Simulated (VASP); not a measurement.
## KFeSi: a set of VASP runs

Several runs on KFeSi, each with its own level, job or cell. The steps: rough relaxation of the start cell, second relaxation, reference run, relaxation driven by ASE (revPBE + D3) and zone-centre phonons (r2SCAN-L). The cell is invented: other elements were put on sites of a known structure type. It may not be a known or stable phase.

Method: PBE, spin-polarised from a ferromagnetic start (one magnetic atom a cell); plane waves and PAW (K_sv, Fe, Si), in the first sound run; inputs show where later runs differ, in VASP 6.6.1.

Report form: the programs' logs are mostly left out.

**1. Starting point**

Before any relaxation, the start is as follows. It takes space group P-6m2 (No. 187, hexagonal). Conventional cell: a = 4.276 Å, b = 4.276 Å, c = 4.286 Å, α = 90.00°, β = 90.00°, γ = 120.00°. Nearest to K lie 3 Si at 2.47 Å and 6 Fe at 3.27 Å. Nearest to Fe lie 6 Si at 3.27 Å and 6 K at 3.27 Å. Si has 3 K at 2.47 Å nearest. Farther neighbours are not listed.

**2. Rough relaxation of the start cell**

The start is only an estimate, so a cheap relaxation brings it near a minimum before any careful run. PBE, the usual starting point, adds the gradient of the density.

INCAR

```
SYSTEM = KFeSi
PREC = Normal
ENCUT = 400
EDIFF = 1E-05
NELM = 60
ISMEAR = -1
SIGMA = 0.05
LREAL = .FALSE.
ALGO = Fast
GGA = PE
NBANDS = 18
ISPIN = 2
MAGMOM = 0 3 0
LMAXMIX = 4
LORBIT = 11
LWAVE = .FALSE.
LCHARG = .FALSE.
IBRION = 2
NSW = 40
ISIF = 3
EDIFFG = -0.04
```

POSCAR

```
KFeSi
1.0
    4.2756079900      0.0000000000      0.0000000000
   -2.1378039900      3.7027851400      0.0000000000
    0.0000000000      0.0000000000      4.2862818400
K Fe Si
1 1 1
Direct
    0.3333333300      0.6666666700      0.5000000000
    0.6666666700      0.3333333300      0.0000000000
    0.0000000000      0.0000000000      0.5000000000
```

KPOINTS

```
Automatic mesh
0
Gamma
5 5 4
0 0 0
```

The projector-augmented-wave data sets are K_sv, Fe and Si (PBE family, release 64).

The run is started by

```console
> mpirun -np 1 vasp_std
```

Wall time 3 min (1 MPI rank of AMD EPYC 9R14 (Zen 4), shared host); peak memory 0.14 GiB.

The cell holds one magnetic atom, so no antiferromagnetic order fits into it. The k-mesh is coarse for a metal. LASPH is off, so gradient terms of the non-spherical density inside the spheres are left out; for open d or f shells this can shift gaps and moments. This relaxation is a rough one on cheap settings, only to bring the start near its minimum. The run keeps the 12 symmetry operations of its start, so it cannot find a distortion of lower symmetry.

The steps of the relaxation:

| step | energy less that of the first step (eV) | largest force (eV/Å) | pressure (GPa) | volume (Å³) |
| --- | --- | --- | --- | --- |
| 1 | 0.0000 | 0.0000 | 8.94 | 67.86 |
| 2 | -0.1936 | 0.0000 | -1.87 | 80.03 |
| 3 | -0.3822 | 0.0000 | -3.84 | 84.84 |
| 4 | -0.4144 | 0.0000 | -4.51 | 86.65 |
| 5 | -2.2643 | 0.0000 | -3.52 | 78.24 |
| 6 | -2.5887 | 0.0000 | 18.04 | 52.65 |
| 7 | -2.6742 | 0.0000 | -3.75 | 72.07 |
| 8 | -3.2484 | 0.0000 | -1.54 | 62.39 |
| 9 | -3.2796 | 0.0000 | 4.09 | 57.53 |
| 10 | -3.3040 | 0.0000 | 0.57 | 60.02 |
| 11 | -3.3092 | 0.0000 | 1.63 | 59.13 |
| 12 | -3.3263 | 0.0000 | 1.68 | 60.60 |
| 13 | -3.3267 | 0.0000 | 1.67 | 60.44 |
| 14 | -3.3310 | 0.0000 | -1.13 | 64.03 |
| 15 | -3.3367 | 0.0000 | -0.02 | 62.45 |

| cell as run | before | after | change |
| --- | --- | --- | --- |
| a (Å) | 4.276 | 5.320 | +24.4 % |
| b (Å) | 4.276 | 5.320 | +24.4 % |
| c (Å) | 4.286 | 2.548 | -40.6 % |
| volume (Å³/atom) | 22.62 | 20.82 | -8.0 % |

Final coordinates:

```cif
data_structure
_symmetry_space_group_name_H-M 'P 1'
_symmetry_Int_Tables_number 1
_cell_length_a 5.3197
_cell_length_b 5.3197
_cell_length_c 2.5480
_cell_angle_alpha 90.000
_cell_angle_beta 90.000
_cell_angle_gamma 120.000
_cell_volume 62.45
loop_
_atom_site_label
_atom_site_type_symbol
_atom_site_fract_x
_atom_site_fract_y
_atom_site_fract_z
_atom_site_occupancy
K1 K 0.33333 0.66667 0.50000 1
Fe2 Fe 0.66667 0.33333 0.00000 1
Si3 Si 0.00000 0.00000 0.50000 1
```

This step gave:

| Property | Result |
| --- | --- |
| electrons | 21 |
| bands | 18 |
| irreducible k-points | 15 |
| symmetry operations | 12 |
| free energy (TOTEN) | -11.51 eV |
| energy at zero smearing | -11.49 eV |
| Fermi energy | 4.210 eV |
| pressure | -0.02486 GPa |
| moment of the cell, from the last line of the log | 2.802 μB |
| metallic | yes |
| SCF cycles over all ionic steps | 255 |

Spin moment in the PAW sphere by atom:

| atom | spin moment in the PAW sphere (μB) |
| --- | --- |
| K1 | -0.01 |
| Fe2 | 2.82 |
| Si3 | 0.00 |

It ends with forces that vanish by symmetry and a pressure of -0.02 GPa.

**3. Second relaxation**

A relaxation keeps the plane waves of the cell it began with, so it is repeated from the new cell, on a basis made for it. The mesh changes with the cell too.

INCAR is that of step 2.

POSCAR

```
KFeSi
1.0
    5.3197124235      0.0000000013      0.0000000000
   -2.6598562044      4.6070061058      0.0000000000
    0.0000000000      0.0000000000      2.5479652711
K Fe Si
1 1 1
Direct
    0.3333333300      0.6666666700      0.5000000000
    0.6666666700      0.3333333300      0.0000000000
    0.0000000000      0.0000000000      0.5000000000
```

KPOINTS

```
Automatic mesh
0
Gamma
4 4 6
0 0 0
```

The run is started by

```console
> mpirun -np 1 vasp_std
```

Run time: 42 s. Hardware: 1 MPI rank; peak memory 0.12 GiB.

The steps of the relaxation:

| step | energy less that of the first step (eV) | largest force (eV/Å) | pressure (GPa) | volume (Å³) |
| --- | --- | --- | --- | --- |
| 1 | 0.0000 | 0.0000 | 0.19 | 62.45 |
| 2 | -0.0388 | 0.0000 | -0.44 | 62.65 |
| 3 | -0.1173 | 0.0000 | -0.59 | 62.99 |
| 4 | -0.1173 | 0.0000 | -0.67 | 62.98 |
| 5 | -0.1176 | 0.0000 | -0.53 | 62.98 |
| 6 | -0.1176 | 0.0000 | -0.58 | 62.99 |
| 7 | -0.1192 | 0.0000 | -0.08 | 61.93 |
| 8 | -0.1192 | 0.0000 | -0.01 | 61.92 |
| 9 | -0.1194 | 0.0000 | -0.06 | 61.77 |

| conventional cell, symmetrised | before | after | change |
| --- | --- | --- | --- |
| a (Å) | 5.320 | 5.086 | -4.4 % |
| b (Å) | 5.320 | 5.086 | -4.4 % |
| c (Å) | 2.548 | 2.757 | +8.2 % |
| volume (Å³/atom) | 20.82 | 20.59 | -1.1 % |

The relaxed structure:

```cif
data_structure
_symmetry_space_group_name_H-M 'P 1'
_symmetry_Int_Tables_number 1
_cell_length_a 5.0861
_cell_length_b 5.0861
_cell_length_c 2.7572
_cell_angle_alpha 90.000
_cell_angle_beta 90.000
_cell_angle_gamma 120.000
_cell_volume 61.77
loop_
_atom_site_label
_atom_site_type_symbol
_atom_site_fract_x
_atom_site_fract_y
_atom_site_fract_z
_atom_site_occupancy
K1 K 0.33333 0.66667 0.50000 1
Fe2 Fe 0.66667 0.33333 0.00000 1
Si3 Si 0.00000 0.00000 0.50000 1
```

Numbers from this step:

```
irreducible k-points                              : 16
free energy (TOTEN)                               : -11.36 eV
energy at zero smearing                           : -11.34 eV
Fermi energy                                      : 3.996 eV
pressure                                          : -0.05820 GPa
moment of the cell, from the last line of the log : 3.013 μB
SCF cycles over all ionic steps                   : 77
```

Spin moment in the PAW sphere by atom:

| atom | spin moment in the PAW sphere (μB) |
| --- | --- |
| K1 | -0.01 |
| Fe2 | 2.95 |
| Si3 | 0.03 |

It ends with forces that vanish by symmetry and a pressure of -0.06 GPa.

**4. Reference run**

A single point writes out density, ELF and potential.

INCAR

```
SYSTEM = KFeSi
PREC = Accurate
ENCUT = 400
EDIFF = 1E-06
NELM = 100
ISMEAR = -1
SIGMA = 0.05
LREAL = .FALSE.
ALGO = Normal
GGA = PE
NBANDS = 18
ISPIN = 2
MAGMOM = 0 3 0
LMAXMIX = 4
LORBIT = 11
LWAVE = .FALSE.
LCHARG = .TRUE.
ISIF = 2
LELF = .TRUE.
LVHAR = .TRUE.
```

POSCAR

```
KFeSi
1.0
    5.0860889941      0.0000000008      0.0000000000
   -2.5430444904      4.4046822804      0.0000000000
    0.0000000000      0.0000000000      2.7571720800
K Fe Si
1 1 1
Direct
    0.3333333300      0.6666666700      0.5000000000
    0.6666666700      0.3333333300      0.0000000000
    0.0000000000      0.0000000000      0.5000000000
```

KPOINTS

```
Automatic mesh
0
Gamma
5 5 8
0 0 0
```

The run is started by

```console
> mpirun -np 1 vasp_std
```

Run time: 33 s. Hardware: 1 MPI rank; peak memory 0.16 GiB.

With spin, VASP writes an ELF for each channel.

Numbers from this step:

```
SCF cycles                                        : 17
irreducible k-points                              : 25
free energy (TOTEN)                               : -11.48 eV
energy at zero smearing                           : -11.46 eV
Fermi energy                                      : 4.056 eV
pressure                                          : -0.4512 GPa
moment of the cell, from the last line of the log : 2.940 μB
```

Spin moment in the PAW sphere by atom:

| atom | spin moment in the PAW sphere (μB) |
| --- | --- |
| K1 | -0.01 |
| Fe2 | 2.95 |
| Si3 | 0.00 |

Spin density in the ab plane at fractional z = 0.500, with atoms of K and Si within 0.2 Å of it.

Ten even steps from '0' (-2.33 × 1e-2 e/Å³) to '9' (0.34 × 1e-2 e/Å³), each cell a mean:
```
87556788765678
66677888766666
56789889875444
56896389765434
67870188765445
78875788776667
88899888887788
77888788988898
77777778867887
56665678767876
56544578887654
66544578986544
87534678875445
97545678765458
```
Columns run along a (5.1 Å), rows up along b (5.1 Å). Atoms in or near the plane, at fractional coordinates: K at (0.33, 0.67), Si at (0.00, 0.00).

Electrostatic potential energy in the ab plane at fractional z = 0.500, with atoms of K and Si within 0.2 Å of it. With pseudopotentials it is smooth inside the atoms' cores, unlike the true potential.

Values in eV, 14 rows by 14 columns, each cell a mean:
```
-64 -42  -9  -1   0  -1  -2  -2   0   0  -2 -14 -53 -64
-35 -11  -3  -2  -4  -7  -8  -7  -3  -1  -4 -13 -40 -53
 -6  -2  -2  -6 -11 -14 -13 -10  -4  -1  -2  -7 -12 -13
  0  -1  -5 -11 -17 -19 -16 -10  -3   0   0  -1  -2  -1
  1  -2  -9 -16 -20 -20 -14  -7  -1   1   2   2   2   2
  0  -4 -11 -16 -18 -15 -10  -3   1   2   3   3   3   2
  0  -5 -10 -12 -12  -9  -4   0   2   2   2   2   2   2
  0  -3  -6  -7  -5  -2   1   2   2   1   1   2   2   2
  1  -1  -2  -2   0   1   2   2   1   0   1   1   2   2
  1  -1  -2  -1   1   2   3   2   1   0   1   2   3   2
 -4  -7  -6  -3   1   3   3   2   1   1   2   3   2   0
-26 -32 -18  -5   1   3   3   2   2   2   3   2  -1  -9
-62 -62 -32  -6   1   3   2   2   2   2   2   0 -10 -42
-64 -62 -26  -4   1   2   1   1   1   2   1  -6 -34 -64
```
Columns run along a (5.1 Å; values clipped at the 3rd and 97th percentile), rows up along b (5.1 Å). Atoms in or near the plane, at fractional coordinates: K at (0.33, 0.67), Si at (0.00, 0.00).

Valence density in the ab plane at fractional z = 0.500, with atoms of K and Si within 0.2 Å of it. It is the smooth field of the valence electrons, not physical close to the nuclei.

Values in e/Å³, 14 rows by 14 columns, each cell a mean:
```
 0.1  0.3  0.3  0.2  0.1  0.1  0.2  0.2  0.1  0.1  0.2  0.3  0.3  0.1
 0.4  0.3  0.2  0.2  0.3  0.6  0.7  0.5  0.2  0.1  0.2  0.3  0.4  0.3
 0.3  0.2  0.2  0.5  1.4  2.3  2.1  1.0  0.3  0.1  0.2  0.3  0.4  0.4
 0.2  0.1  0.4  1.6  3.4  4.1  3.1  1.1  0.2  0.1  0.2  0.2  0.2  0.2
 0.1  0.2  1.0  3.0  4.5  4.3  2.5  0.6  0.1  0.1  0.1  0.2  0.2  0.1
 0.1  0.3  1.4  3.2  3.9  2.9  1.1  0.2  0.1  0.1  0.1  0.1  0.1  0.1
 0.1  0.3  1.0  1.9  1.8  0.9  0.3  0.1  0.1  0.1  0.1  0.1  0.1  0.1
 0.1  0.2  0.4  0.5  0.4  0.2  0.1  0.1  0.1  0.2  0.2  0.2  0.1  0.1
 0.1  0.1  0.2  0.2  0.1  0.1  0.1  0.1  0.2  0.2  0.2  0.2  0.1  0.1
 0.1  0.2  0.2  0.2  0.1  0.1  0.1  0.2  0.2  0.2  0.2  0.2  0.1  0.1
 0.2  0.3  0.3  0.2  0.2  0.1  0.1  0.2  0.2  0.2  0.2  0.1  0.1  0.2
 0.4  0.4  0.4  0.3  0.2  0.1  0.1  0.1  0.1  0.1  0.1  0.2  0.2  0.3
 0.2  0.2  0.4  0.3  0.2  0.1  0.1  0.1  0.1  0.1  0.1  0.2  0.3  0.4
-0.1  0.2  0.4  0.3  0.1  0.1  0.1  0.1  0.1  0.1  0.2  0.3  0.4  0.1
```
Columns run along a (5.1 Å), rows up along b (5.1 Å). Atoms in or near the plane, at fractional coordinates: K at (0.33, 0.67), Si at (0.00, 0.00).

In this run the pressure is -0.45 GPa, with stress components up to 3.27 GPa and forces up to 0.000 eV/Å, so either the cell is not fully relaxed at these settings or the loop stopped before the stress settled.

**5. Relaxation driven by ASE (revPBE + D3)**

This step: revPBE with D3, spin-polarised from a ferromagnetic start (one magnetic atom a cell); plane waves and PAW (K_sv, Fe, Si); invented cell (VASP 6.6.1).

Here ASE drives the relaxation and calls VASP for forces and stress at each step. revPBE by itself binds more weakly than PBE and expands cells; dispersion terms fitted to it are the larger for that. A dispersion term adds the long-range attraction that semilocal functionals lack. D3 makes the C6 coefficients depend on coordination; zero damping switches the term off at short range.

run.py

```python
import numpy as np
from ase.calculators.vasp import Vasp
from ase.io import read
from ase.optimize import BFGS
from ase.filters import FrechetCellFilter

atoms = read('KFeSi.cif')

calc = Vasp(
    xc='revpbe',
    pp='PBE',
    prec='Accurate',
    encut=400,
    ediff=1e-06,
    nelm=100,
    ismear=1,
    sigma=0.1,
    lreal=False,
    algo='Normal',
    ivdw=11,
    nbands=18,
    ispin=2,
    lmaxmix=4,
    lorbit=11,
    lwave=False,
    lcharg=False,
    isif=2,
    pp_version='54',
    setups={'K': '_sv', 'Fe': '', 'Si': ''},
    kpts=(5, 5, 8),
    gamma=True,
    txt='vasp.out',
    magmom=[0.0, 3.0, 0.0],
)
atoms.calc = calc

BFGS(FrechetCellFilter(atoms)).run(fmax=0.02, steps=30)
print("cell (A, degrees):", np.round(atoms.cell.cellpar(), 4))
print("volume (A^3):", round(atoms.get_volume(), 4))
print("energy (eV):", round(atoms.get_potential_energy(), 6))
print("Fermi level (eV):", round(calc.get_fermi_level(), 4))
print("forces (eV/A):")
print(np.round(atoms.get_forces(), 4))
print("stress (GPa, Voigt, tension positive):", np.round(atoms.get_stress() * 160.21766, 3))
print("magnetic moment (muB):", round(atoms.get_magnetic_moment(), 3))
```

KFeSi.cif

```cif
data_KFeSi
_cell_length_a 5.08608899
_cell_length_b 5.08608900
_cell_length_c 2.75717208
_cell_angle_alpha 90.00000000
_cell_angle_beta 90.00000000
_cell_angle_gamma 119.99999989
_space_group_name_H-M_alt 'P1'
_space_group_name_Hall 'P 1'
_space_group_IT_number 1
loop_
_space_group_symop_operation_xyz
'x,y,z'
loop_
_atom_site_label
_atom_site_type_symbol
_atom_site_symmetry_multiplicity
_atom_site_Wyckoff_symbol
_atom_site_fract_x
_atom_site_fract_y
_atom_site_fract_z
_atom_site_occupancy
K1 K 1 a 0.3333333300 0.6666666700 0.5000000000 1
Fe1 Fe 1 a 0.6666666700 0.3333333300 0.0000000000 1
Si1 Si 1 a 0.0000000000 0.0000000000 0.5000000000 1
```

The projector-augmented-wave data sets are K_sv, Fe and Si (PBE family, release 54).

The run is started by

```console
> export ASE_VASP_COMMAND="mpirun -np 1 vasp_std"
> python run.py
```

It took 2.6 min on 1 MPI rank; peak memory 0.17 GiB.

The PAW data sets were made with PBE, which is usual practice but a small mismatch for other functionals.

This step gave:

```
optimizer steps   : 4
volume after bfgs : 20.49 Å³/atom
```

**6. Zone-centre phonons (r2SCAN-L)**

This step: r2SCAN-L, spin-polarised from a ferromagnetic start (one magnetic atom a cell); plane waves and PAW (K_pv, Fe, Si); invented cell; cell not relaxed at this level (VASP 6.6.1).

Zone-centre modes test whether the atoms sit at a minimum within this cell. IBRION = 6 takes the force constants from differences of forces between displaced cells, so the forces must be tight.

INCAR

```
SYSTEM = KFeSi
PREC = Accurate
ENCUT = 400
EDIFF = 1E-08
NELM = 100
ISMEAR = 1
SIGMA = 0.2
LREAL = .FALSE.
ALGO = Normal
METAGGA = R2SCANL
LASPH = .TRUE.
NBANDS = 17
ISPIN = 2
MAGMOM = 0 3 0
LMAXMIX = 4
LORBIT = 11
LWAVE = .FALSE.
LCHARG = .FALSE.
IBRION = 6
NFREE = 2
POTIM = 0.015
ISIF = 2
NSW = 1
```

POSCAR is that of step 4.

KPOINTS

```
Automatic mesh
0
Gamma
9 9 14
0 0 0
```

Potentials, in the order of the species: K_pv, Fe and Si (PBE family, release 64).

The run is started by

```console
> mpirun -np 1 vasp_std
```

Run time: 49 min. Hardware: 1 MPI rank; peak memory 0.72 GiB.

The run was stopped at its time limit, by a STOPCAR file.

More ranks or a longer limit would be the way on.

**7. Summary of results**

| Property | Result |
| --- | --- |
| pressure (PBE, 5×5×8 mesh, ferromagnetic start) | -0.451 GPa (xx, yy, zz: 0.96, 0.96, -3.27) |
| moment of the cell (PBE, 5×5×8 mesh, ferromagnetic start) | 2.94 μB |
| largest site moment (PBE, 5×5×8 mesh, ferromagnetic start) | 2.95 μB on Fe2 |
| volume after BFGS (revPBE + D3, 5×5×8 mesh, ferromagnetic start) | 20.5 Å³/atom |

Total energies from different functionals or data sets have different zeros and can't be compared. Not obtained: zone-centre phonons (r2SCAN-L), because the run hit its time limit. Rough relaxation of the start cell: The cell shrank by 8.0 % in volume. Rough relaxation of the start cell: Of the spin moment in the PAW sphere by atom, the largest in size is 2.82 μB, on Fe2. Second relaxation: The cell shrank by 1.1 % in volume. Second relaxation: Of the spin moment in the PAW sphere by atom, the largest in size is 2.95 μB, on Fe2. Reference run: Of the spin moment in the PAW sphere by atom, the largest in size is 2.95 μB, on Fe2. The k-sampling is coarse for a metal, so the Fermi level, moments, pressures and the shape of the cell carry errors. Only the typed magnetic starts were tried, so the magnetic ground state may differ and with it the other results. No search among competing phases was made. All values are for a static lattice at zero temperature.

[Lines on the potential files, build, host, timing and source positions are cut from VASP's logs without a mark.]

[Logs are printed without paths, hosts, clocks, repeated set-up lines and the standing remarks that a program may print on its own settings, such as how far it seeks lower states.]

[Hosts, paths, dates, database ids (printed as entryN), source tags and the programs' standing remarks are cut or masked in the printed files.]

[A measured line is paired with the nearest computed mode of its activity, which favours agreement.]

[In band tables of VASP the shares of atoms and orbitals are scaled to a sum of 1 inside the atoms' spheres.]
